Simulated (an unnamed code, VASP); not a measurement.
**BAs: VASP beside the unnamed code**

Aim: how closely do two programs agree when they are given the same cell, functional and k mesh? The cell is taken from a series of runs on this material, whose earlier steps may have relaxed, scaled, displaced or heated it; both programs get it as it stands.

Main program and level: unnamed code; plane waves, with VASP 6.6.1 beside it; LDA.

### Step 1. The structure

The structure is orthorhombic, space group Imm2 (No. 44). The conventional cell has a = 3.363 Å, b = 3.445 Å, c = 4.873 Å, α = 90.00°, β = 90.00°, γ = 90.00°. Nearest to B lie 4 As at 2.08 to 2.11 Å. As has 4 B at 2.08 to 2.11 Å nearest. Farther neighbours are not listed.

As a file:

```cif
data_structure
_symmetry_space_group_name_H-M 'P 1'
_symmetry_Int_Tables_number 1
_cell_length_a 3.4249
_cell_length_b 3.4249
_cell_length_c 3.3628
_cell_angle_alpha 60.599
_cell_angle_beta 60.599
_cell_angle_gamma 60.396
_cell_volume 28.23
loop_
_atom_site_label
_atom_site_type_symbol
_atom_site_fract_x
_atom_site_fract_y
_atom_site_fract_z
_atom_site_occupancy
B1 B 0.00083 0.00083 0.99917 1
As2 As 0.74917 0.74917 0.75083 1
```

### Step 2. The unnamed code: single point, LDA

The unnamed code runs on its default PAW (the set named soft_2) files.

A single point takes one fixed geometry, so differences don't come from the geometry; what else differs is listed under the comparison.

input.yaml

```yaml
crystal:
  lattice:
    - [-1.722703041, -2.4362699983, 1.6813919694]
    - [1.722703041, -2.4362699983, 1.6813919694]
    - [0.0, 3.5e-09, 3.3627839338]
  atoms:
    - { symbol: B, position: [0.0008320257, 0.0008320257, -0.0008320257] }
    - { symbol: As, position: [0.7491679743, 0.7491679743, 0.7508320257] }
kpoints:
  mp_grid: { grid: [8, 8, 8] }
hamiltonian:
  xc: lda
scf:
  occupations: { method: fermi_dirac, width: 0.02 }
  n_extra_bands: 4
output:
  eigenvalues: true
  forces: true
  stress: true
```

Command:

```bash
$ dft run input.yaml --threads 8 --pin off --max-ram 18432MiB --backend cpu --events-out ev --progress --plain --runs-dir out
```

Numbers of over 12 decimals in the logs are rounded to 6 here.

The log of the run:

```text
scf.n_extra_bands = 4 over 9 filled bands (N_el = 18.0): the run solves 13 bands
Engine: dft, aarch64-unknown-linux-gnu
Pseudopotentials: kind: paw
Pseudopotential: B, paw, valence charge 3, recommended cutoff 420 eV (normal), B.paw
Pseudopotential: As, paw, valence charge 15, recommended cutoff 420 eV (normal), As.paw
Functional definition: SPW92
  exchange = slater_x
  correlation = pw_c
Crystal: 2 atoms, lattice volume = 28.227 Å³
Basis set: ecut = 420 eV, 537 PW (Γ)
Bands: 13, of which v1, the nominal top of the filled ones, is band 9 counted from 1 (8 counted from 0)
Symmetry: 4 space group operations
Space group: Imm2 (ITA 44), of the structure as read, at distance tolerance 3.0e-5 Å
k-points: 95 of 512 (time reversal used)
Non-local potential: B, projectors of the file, l = 0: 2, l = 1: 2, l = 2: 1
Non-local potential: As, projectors of the file, l = 0: 2, l = 1: 2, l = 2: 3, l = 3: 1
PAW form: soft (Blöchl's): semilocal exchange-correlation on the pseudo side does not see the compensation charge
PAW frozen core: B, regenerated for the run's functional, and the local potential with it (the file was generated under x = pbe(κ = 0.804, μ = 0.219515), c = pbe(β = 0.066725))
PAW frozen core: As, regenerated for the run's functional, and the local potential with it (the file was generated under x = pbe(κ = 0.804, μ = 0.219515), c = pbe(β = 0.066725))
PAW one-centre angular grid: B, 110 points (default); XC on 64 Gauss nodes
PAW one-centre angular grid: As, 590 points (default); XC on 64 Gauss nodes
Initial density: superposition of atomic densities (neutral atoms: chi_scale 0, normalization atom), corrected by the library's trained network
Initial wavefunctions: pseudopotential atomic-orbital guess
Functional: x = slater, c = lda
SCF iter   1: F=—  HF=-4923.475294 eV  |F-HF|=—  |Δ(HF+E_count)|=         —  Δρ=6.97e-3  dr2=1.41e-2  ethr=1.77e-3  ⟨swp⟩=6.0  Hψ=6825  notcnv=0
preconditioner: auto → none  [insulator: Δε(μ)=0.997 eV  Ē_g=12.071 eV  σ=0.020 eV  W_gap=1.00  n_scr=8 (ndim 8)  ℏωp=19.8 eV  f_vac=0.001  D(μ)=0.00/eV (n_scr^D=0)  ε∞_Penn≈3.7]
SCF iter   2: F=—  HF=-4923.471068 eV  |F-HF|=—  |Δ(HF+E_count)|=   4.23e-3  Δρ=2.16e-3  dr2=8.66e-4  ethr=7.86e-5  ⟨swp⟩=2.0  Hψ=2413  notcnv=0
SCF iter   3: F=—  HF=-4923.470721 eV  |F-HF|=—  |Δ(HF+E_count)|=   3.47e-4  Δρ=1.05e-3  dr2=1.34e-4  ethr=4.81e-6  ⟨swp⟩=2.0  Hψ=2470  notcnv=0
SCF iter   4: F=—  HF=-4923.470697 eV  |F-HF|=—  |Δ(HF+E_count)|=   2.36e-5  Δρ=3.39e-4  dr2=1.30e-5  ethr=7.43e-7  ⟨swp⟩=1.0  Hψ=1235  notcnv=0
SCF iter   5: F=—  HF=-4923.470695 eV  |F-HF|=—  |Δ(HF+E_count)|=   2.02e-6  Δρ=4.56e-5  dr2=2.70e-7  ethr=7.24e-8  ⟨swp⟩=2.0  Hψ=2079  notcnv=0
SCF iter   6: F=-4923.470695 eV  HF=-4923.470695 eV  |F-HF|=1.54e-10  |Δ(HF+E_count)|=   8.51e-9  Δρ=3.41e-6  dr2=1.28e-9  ethr=5.56e-10  ⟨swp⟩=4.5  Hψ=4280  notcnv=0
SCF 1 converged in 6 iterations: F = -4923.470695 eV  dr2 = 1.28e-9
  greatest PAW one-centre occupation: 0.999 electrons in one spin orbital (limit 2), on the As atom at site 1 (counted from 0), in its partial waves of l = 2
SCF converged after 6 iterations
Free energy (F): -4923.470695 eV
Harris-Foulkes:  -4923.470695 eV  (|F-HF|=1.54e-10)
Internal energy: -4923.470695 eV  (E = F + TS)
E sigma→0 (E₀):  -4923.470695 eV
Fermi energy:    10.899736 eV
--- Per-component energies (eV) ---
  E_band       = -224.522722
  E_kinetic    = 151.106468
  E_local      = -1733.916143  (includes V_loc(G=0)·N_el)
  E_nonlocal   = -652.086103
  E_hartree    = 953.151055
  E_xc         = -110.490874
  E_vxc        = -117.159801  (∫ρ·V_xc dr)
  E_paw        = -1827.751520  (= ΣΔE_a)
  E_vpaw       = 221.230319  (= ΣTr[D̂ρ^β])
  E_aug_tail   = 0.000008  (compensation charges beyond the density's cutoff)
  E_ewald      = -1705.604650
  E_core_change = 2.121064  (= ΣΔE_core)
  E_smearing   = -0.000000  (= −TS)
  E_closure    = 0.000000  (closes the sum)
  Σ components = -4923.470695   (vs F -4923.470695, Δ=0.00e0)
--- Forces (eV/Å), atoms counted from 1 ---
  atom   1  B     -0.00000000    -0.00000988     0.00000000
  atom   2  As    -0.00000000     0.00001017    -0.00000000
  max |Σ_I F_I| component: 2.93e-7 eV/Å
--- Stress (GPa, compression-positive) ---
      -10.674575      -0.000000       0.000000
       -0.000000      -9.862564       0.000000
        0.000000       0.000000      -3.903448
  P = ⅓ Tr σ = -8.1469 GPa (-81.469 kbar)
--- Band table (eV; the first three rows and the last of 95) ---
  k-point 0: bands = [... 5 lower, -4.7881, 10.2073, 10.2532, 10.4130, 13.2860, 13.4668, 13.6714, 14.5850]
  k-point 1: bands = [... 5 lower, -4.5359, 8.4615, 9.8244, 9.8313, 13.4027, 13.8740, 14.1403, 15.9974]
  k-point 2: bands = [... 5 lower, -3.8027, 5.5635, 9.1030, 9.1448, 13.0093, 14.7186, 14.8818, 17.8913]
  k-point 94: bands = [... 5 lower, -0.9172, 2.0073, 6.2681, 6.6205, 11.5564, 12.0570, 21.1513, 21.2492]
```

Elapsed: 0.49 s, on 8 threads of Arm Neoverse V2, shared host; peak memory 0.34 GiB.

The run ends at a pressure of -8.15 GPa.

### Step 3. VASP: single point, LDA

The same cell, functional (in two slightly different forms), mesh and smearing now go to VASP, with its own data sets.

Lines of VASP's logs that name or quote its potential files are left out.

INCAR

```
SYSTEM = BAs
PREC = Accurate
ENCUT = 500
EDIFF = 1E-06
NELM = 120
ISMEAR = -1
SIGMA = 0.02
LREAL = .FALSE.
ALGO = Normal
GGA = PW92
NBANDS = 10
LORBIT = 11
LWAVE = .FALSE.
LCHARG = .FALSE.
ISIF = 2
LASPH = .TRUE.
GGA_COMPAT = .FALSE.
EFERMI = MIDGAP
```

POSCAR

```
BAs
1.0
   -1.7227030410     -2.4362699983      1.6813919694
    1.7227030410     -2.4362699983      1.6813919694
    0.0000000000      0.0000000035      3.3627839338
B As
1 1
Direct
    0.0008320257      0.0008320257      0.9991679743
    0.7491679743      0.7491679743      0.7508320257
```

KPOINTS

```
Automatic mesh
0
Gamma
8 8 8
0 0 0
```

Potentials, in the order of the species: B and As (LDA family, release 64).

Command:

```bash
$ mpirun -np 1 vasp_std
```

The log of the run:

```text
[banner, memory and clock lines left out]
running    1 mpi-ranks, on    1 nodes
 distrk:  each k-point on    1 cores,    1 groups
 distr:  one band on    1 cores,    1 groups

 POSCAR found type information on POSCAR B As
 POSCAR found :  2 types and       2 ions
|                                                                             |
|               ----> ADVICE to this user running VASP <----                  |
|                                                                             |
|     You enforced a specific xc type in the INCAR file but a different       |
|     [... a line on the potential file left out ...]
|     I HOPE YOU KNOW WHAT YOU ARE DOING!                                     |
|                                                                             |

 LDA part: xc-table for (Slater(with rela. corr.)+PW92), standard interpolation
 POSCAR, INCAR and KPOINTS ok, starting setup
 FFT: planning ... GRIDC
 FFT: planning ... GRID_SOFT
 FFT: planning ... GRID
 WAVECAR not read
 entering main loop
       N       E                     dE             d eps       ncg     rms          rms(c)
DAV:   1     0.990707872682E+01    0.99071E+01   -0.37164E+03  1900   0.680E+02
DAV:   2    -0.128986497014E+02   -0.22806E+02   -0.21761E+02  2672   0.103E+02
DAV:   3    -0.135281947926E+02   -0.62955E+00   -0.62881E+00  2244   0.170E+01
DAV:   4    -0.135300303808E+02   -0.18356E-02   -0.18354E-02  2362   0.104E+00
DAV:   5    -0.135300335066E+02   -0.31257E-05   -0.31257E-05  2224   0.413E-02    0.475E+00
DAV:   6    -0.129611044040E+02    0.56893E+00   -0.16255E+00  2040   0.540E+00    0.225E+00
DAV:   7    -0.128899452839E+02    0.71159E-01   -0.16716E-01  2354   0.222E+00    0.867E-01
DAV:   8    -0.128772863324E+02    0.12659E-01   -0.23438E-02  2102   0.844E-01    0.969E-02
DAV:   9    -0.128773081901E+02   -0.21858E-04   -0.73724E-04  2158   0.177E-01    0.530E-02
DAV:  10    -0.128773159244E+02   -0.77344E-05   -0.86354E-05  2092   0.565E-02    0.126E-02
DAV:  11    -0.128773172773E+02   -0.13528E-05   -0.15221E-06  2228   0.941E-03    0.110E-02
DAV:  12    -0.128773171436E+02    0.13362E-06   -0.72350E-07  1228   0.387E-03
   1 F= -.12877317E+02 E0= -.12877317E+02  d E =-.148688E-12
```

OUTCAR, selected parts (step 3):

```text
ion  position               nearest neighbor table
   1  0.001  0.001  0.999-   2 2.08   2 2.08   2 2.11   2 2.11
   2  0.749  0.749  0.751-   1 2.08   1 2.08   1 2.11   1 2.11

  LATTYP: Found a body centered orthorhombic cell.
 ALAT       =     3.3627839338
 B/A-ratio  =     1.0245695679
 C/A-ratio  =     1.4489601759

 Subroutine GETGRP returns: Found  4 space group operations
 (whereof  4 operations were pure point group operations)

The static configuration has the point symmetry C_2v.

 Found     95 irreducible k-points:

   k-points           NKPTS =     95   k-points in BZ     NKDIM =     95   number of bands    NBANDS=     10

   dimension x,y,z NGX =    28 NGY =   28 NGZ =   28
   dimension x,y,z NGXF=    56 NGYF=   56 NGZF=   56

   ENCUT  =  500.0 eV  36.75 Ry    6.06 a.u.   6.24  6.24  6.13*2*pi/ulx,y,z

   NELECT =       8.0000    total number of electrons

 k-points in reciprocal lattice and weights: Automatic mesh
   0.00000000  0.00000000  0.00000000       0.002
   0.12500000  0.00000000  0.00000000       0.008
   0.25000000  0.00000000  0.00000000       0.008
   0.37500000  0.00000000 -0.00000000       0.008
   0.50000000  0.00000000  0.00000000       0.004
   0.12500000  0.12500000  0.00000000       0.004
   0.25000000  0.12500000 -0.00000000       0.008
   0.37500000  0.12500000  0.00000000       0.008
   0.50000000  0.12500000 -0.00000000       0.008
[...]
0.25000000  0.25000000  0.50000000       0.004
  -0.25000000  0.25000000  0.50000000       0.004

 average (electrostatic) potential at core
       1 -32.3941       2 -52.3623

 E-fermi :   6.3895

 k-point     1 :       0.0000    0.0000    0.0000
  band No.  band energies     occupation
      1      -9.2942      2.00000
      2       5.6847      2.00000
      3       5.7306      2.00000
      4       5.8906      2.00000
      5       8.7609      0.00000
      6       8.9451      0.00000
      7       9.1471      0.00000
      8      10.1028      0.00000
      9      14.9677      0.00000
    ...

 k-point     2 :       0.1250    0.0000    0.0000
  band No.  band energies     occupation
      1      -9.0526      2.00000
      2       3.7477      2.00000
      3       5.2962      2.00000
      4       5.4884      2.00000
      5       8.9886      0.00000
      6       9.5406      0.00000
      7       9.6787      0.00000
      8      11.3011      0.00000
      9      15.8387      0.00000
    ...

 k-point     3 :       0.2500    0.0000    0.0000
  band No.  band energies     occupation
      1      -8.3524      2.00000
      2       0.8758      2.00000
      3       4.6311      2.00000
      4       4.8229      2.00000
      5       8.7356      0.00000
      6      10.2645      0.00000
      7      10.4523      0.00000
      8      13.2912      0.00000
      9      16.7123      0.00000
    ...

  Total       -1.7803681     -1.6312564     -0.5785383      0.0000000      0.0000000     -0.0000000
  in kB     -101.0544854    -92.5908375    -32.8380923      0.0000000      0.0000001     -0.0000000
  external PRESSURE =     -75.4944717 kB  Pullay stress =       0.0000000 kB

  energy-cutoff  :      500.00
  volume of cell :       28.23
      direct lattice vectors                 reciprocal lattice vectors
    -1.722703041 -2.436269998  1.681391969    -0.290241550 -0.205231768  0.000000000
     1.722703041 -2.436269998  1.681391969     0.290241550 -0.205231768  0.000000000
     0.000000000  0.000000003  3.362783934     0.000000000  0.205231769  0.297372659

 POSITION                                       TOTAL-FORCE (eV/Angst)
 -----------------------------------------------------------------------------------
      0.00000     -0.00405      3.36278         0.000000     -0.005267      0.000000
      0.00000     -3.65035      5.04418         0.000000      0.005267     -0.000000
 -----------------------------------------------------------------------------------
    total drift:                               -0.000000      0.000082      0.000000

  FREE ENERGIE OF THE ION-ELECTRON SYSTEM (eV)
  ---------------------------------------------------
  free  energy   TOTEN  =       -12.8773171436 eV

  energy  without entropy=      -12.8773171436  energy(sigma->0) =      -12.87731714

 total charge
# of ion       s       p       d       tot
------------------------------------------
    1        0.646   1.143   0.000   1.789
    2        1.181   1.646   0.080   2.907
--------------------------------------------------
tot          1.827   2.789   0.080   4.696

[... 3 further parts left out ...]
```

The run ends at a pressure of -7.55 GPa, with forces up to 0.0053 eV/Å.

### Step 4. Side by side

Known differences besides the potentials themselves: the data sets hold 18 valence electrons in the unnamed code (on its default PAW (the set named soft_2) files) and 8 in VASP; the cutoff is 420 eV in the unnamed code and 500 eV in VASP; VASP's log shows a relativistic correction to its local exchange, the unnamed code's none. Total energies have different zeros and are not compared.

The two programs side by side:

| quantity | unnamed code | VASP | difference |
| --- | --- | --- | --- |
| pressure (GPa) | -8.15 | -7.55 | -0.60 |
| gap on the k mesh (eV) | 1.001 | 0.998 | +0.004 |

The largest component of a force difference here is 5 meV/Å. A gap on the mesh is an upper bound, since the band edges may lie between its points.

### Step 5. Results

```yaml
difference_in_gap_on_the_k_mesh_single_point_lda: 0.0035 eV
difference_in_pressure_single_point_lda: -0.60 GPa
```

What this shows: The difference in pressure is -0.60 GPa (single point, LDA), within the 1 GPa picked in this series as the mark of a large difference. The data sets hold unlike numbers of valence electrons (18 in the unnamed code and 8 in VASP), so part of the differences may come from the potentials. 7 further pairs of this series are not shown here. How closely two codes agree says nothing of how well the functional describes the real material.

[Lines on the potential files, build, host, timing and source positions are cut from VASP's logs without a mark.]

[Logs are printed without paths, hosts, clocks, repeated set-up lines and the standing remarks that a program may print on its own settings, such as how far it seeks lower states.]

[Hosts, paths, dates, database ids (printed as entryN), source tags and the programs' standing remarks are cut or masked in the printed files.]

[VASP runs that did not converge can be left out without a line of their own.]
